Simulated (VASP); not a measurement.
# PbS: convergence, band structure

PbS, Cmcm (no. 63), 4 atoms in the cell. PBE; PAW potentials Pb_d, S (PBE set). VASP 6.6.1.

Wanted: band energies at the path's corners within 0.02 eV; smallest gap over path and mesh within 0.01 eV.

What the run is for: bands; Accuracy asked: standard; Route: KPOINTS_OPT.

Band energies at the path's corners: counted from the valence top.

POSCAR:
```
PbS
1.0
    2.0799526950     -5.9912968650      0.0000000000
    2.0799526950      5.9912968650      0.0000000000
    0.0000000000      0.0000000000      4.2793209400
Pb S
2 2
Direct
    0.1305633500      0.8694366500      0.2500000000
    0.8694366500      0.1305633500      0.7500000000
    0.3547970900      0.6452029100      0.2500000000
    0.6452029100      0.3547970900      0.7500000000
```

The series start from Plane-wave cutoff (eV): 300; k-point mesh: 5 × 5 × 4; k points a path segment: 12; Electronic threshold (eV): 1e-6; Precision mode (PREC): Accurate; Bands in all (NBANDS): 34; Aspherical gradient terms in the spheres (LASPH): yes. Each series keeps the choices made before it, and each single choice may use up half of a tolerance.

## Plane-wave cutoff (eV)

| Plane-wave cutoff (eV) | Band energies at the path's corners, largest deviation (eV) | Smallest gap over path and mesh (eV) | Time (s) |
|---|---|---|---|
| 210 | 0.026 | 1.137 | 67 |
| 260 | 0.009 | 1.131 | 78 |
| 300 | 0.006 | 1.132 | 87 |
| 340 | 0.001 | 1.131 | 148 |
| 420 | 0.001 | 1.131 | 203 |
| 520 (reference) | 0.000 | 1.131 | 220 |

Chosen: 260, the loosest value from which every tighter one stays within half of the tolerance.

## k-point mesh

| k-point mesh | Band energies at the path's corners, largest deviation (eV) | Smallest gap over path and mesh (eV) | Time (s) |
|---|---|---|---|
| 2 × 2 × 2 | 0.077 | 1.049 | 59 |
| 3 × 3 × 2 | 0.025 | 1.102 | 63 |
| 3 × 3 × 3 | 0.005 | 1.126 | 80 |
| 4 × 4 × 4 | 0.006 | 1.133 | 87 |
| 5 × 5 × 4 | 0.004 | 1.131 | 78 |
| 6 × 6 × 5 | 0.002 | 1.125 | 95 |
| 7 × 7 × 7 (reference) | 0.000 | 1.127 | 100 |

Chosen: 5 × 5 × 4.

## Electronic threshold (eV)

| Electronic threshold (eV) | Band energies at the path's corners, largest deviation (eV) | Smallest gap over path and mesh (eV) | Time (s) |
|---|---|---|---|
| 0.001 | 0.000 | 1.126 | 102 |
| 0.0001 | 0.001 | 1.125 | 136 |
| 1e-5 | 0.000 | 1.126 | 118 |
| 1e-6 | 0.000 | 1.126 | 128 |
| 1e-7 (reference) | 0.000 | 1.126 | 141 |

Chosen: 0.001.

## Precision mode (PREC)

| Precision mode (PREC) | Band energies at the path's corners, largest deviation (eV) | Smallest gap over path and mesh (eV) | Time (s) |
|---|---|---|---|
| SingleN | 0.002 | 1.125 | 72 |
| Normal | 0.000 | 1.126 | 67 |
| Accurate (reference) | 0.000 | 1.126 | 102 |

Chosen: SingleN.

## Bands in all (NBANDS)

| Bands in all (NBANDS) | Band energies at the path's corners, largest deviation (eV) | Smallest gap over path and mesh (eV) | Time (s) |
|---|---|---|---|
| 22 | 0.053 | 1.125 | 39 |
| 23 | 0.002 | 1.126 | 48 |
| 24 | 0.001 | 1.126 | 50 |
| 26 | 0.001 | 1.126 | 54 |
| 34 | 0.000 | 1.125 | 72 |
| 44 (reference) | 0.000 | 1.125 | 94 |

Chosen: 23.

## Aspherical gradient terms in the spheres (LASPH)

| Aspherical gradient terms in the spheres (LASPH) | Band energies at the path's corners, largest deviation (eV) | Smallest gap over path and mesh (eV) | Time (s) |
|---|---|---|---|
| no | 0.002 | 1.126 | 56 |
| yes (reference) | 0.000 | 1.126 | 48 |

Chosen: no.

Also changed on the way: k points a path segment: 20.

## All choices together

| Input | Band energies at the path's corners, largest deviation (eV) | Smallest gap over path and mesh (eV) | Time (s) |
|---|---|---|---|
| the program's defaults (naive) | 0.013 | 1.125 | 44 |
| chosen settings | 0.015 | 1.126 | 56 |
| reference settings throughout | 0.000 | 1.121 | 969 |

The tolerance is met.

## The input

INCAR:
```
GGA = PE
ISMEAR = 0
SIGMA = 0.03
LWAVE = False
LCHARG = False
NBANDS = 23
PREC = SingleN
LASPH = False
LREAL = False
ALGO = Normal
EDIFF = 0.001
NELM = 120
GGA_COMPAT = False
ENCUT = 260
EFERMI = MIDGAP
```

KPOINTS:
```
Automatic mesh
0
Gamma
  5 5 4
  0 0 0
```

KPOINTS_OPT:
```
path GXSRAZGYX1A1TY,ZT
20
line-mode
reciprocal
 0.0000000000  0.0000000000  0.0000000000  G
 0.2801304242  0.2801304242  0.0000000000  X

 0.2801304242  0.2801304242  0.0000000000  X
 0.0000000000  0.5000000000  0.0000000000  S

 0.0000000000  0.5000000000  0.0000000000  S
 0.0000000000  0.5000000000  0.5000000000  R

 0.0000000000  0.5000000000  0.5000000000  R
 0.2801304242  0.2801304242  0.5000000000  A

 0.2801304242  0.2801304242  0.5000000000  A
 0.0000000000  0.0000000000  0.5000000000  Z

 0.0000000000  0.0000000000  0.5000000000  Z
 0.0000000000  0.0000000000  0.0000000000  G

 0.0000000000  0.0000000000  0.0000000000  G
-0.5000000000  0.5000000000  0.0000000000  Y

-0.5000000000  0.5000000000  0.0000000000  Y
-0.2801304242  0.7198695758  0.0000000000  X1

-0.2801304242  0.7198695758  0.0000000000  X1
-0.2801304242  0.7198695758  0.5000000000  A1

-0.2801304242  0.7198695758  0.5000000000  A1
-0.5000000000  0.5000000000  0.5000000000  T

-0.5000000000  0.5000000000  0.5000000000  T
-0.5000000000  0.5000000000  0.0000000000  Y

 0.0000000000  0.0000000000  0.5000000000  Z
-0.5000000000  0.5000000000  0.5000000000  T
```

Commands:
```
cat potpaw_PBE.64/Pb_d/POTCAR potpaw_PBE.64/S/POTCAR > POTCAR
mpirun -np 1 vasp_std > vasp.out
```

The naive input happens to agree within the tolerance here, in 44 s.

Limits: PBE gaps are mostly well below measured ones; spin-orbit coupling is off, though it shifts bands of the heavy elements by a tenth of an eV or more.

The chosen input took VASP 6.6.1 56 s on 1 core (Intel Xeon Platinum 8488C (Sapphire Rapids)), a shared host.

## An input that fails: fixed density asked without a density file (and a path of k points in place of the mesh)

VASP's message: ERROR: charge density could not be read from file CHGCAR for ICHARG>10.

Changes against the starting input:
```
- NELM = 120
+ NELM = 54
+ ICHARG = 11
```
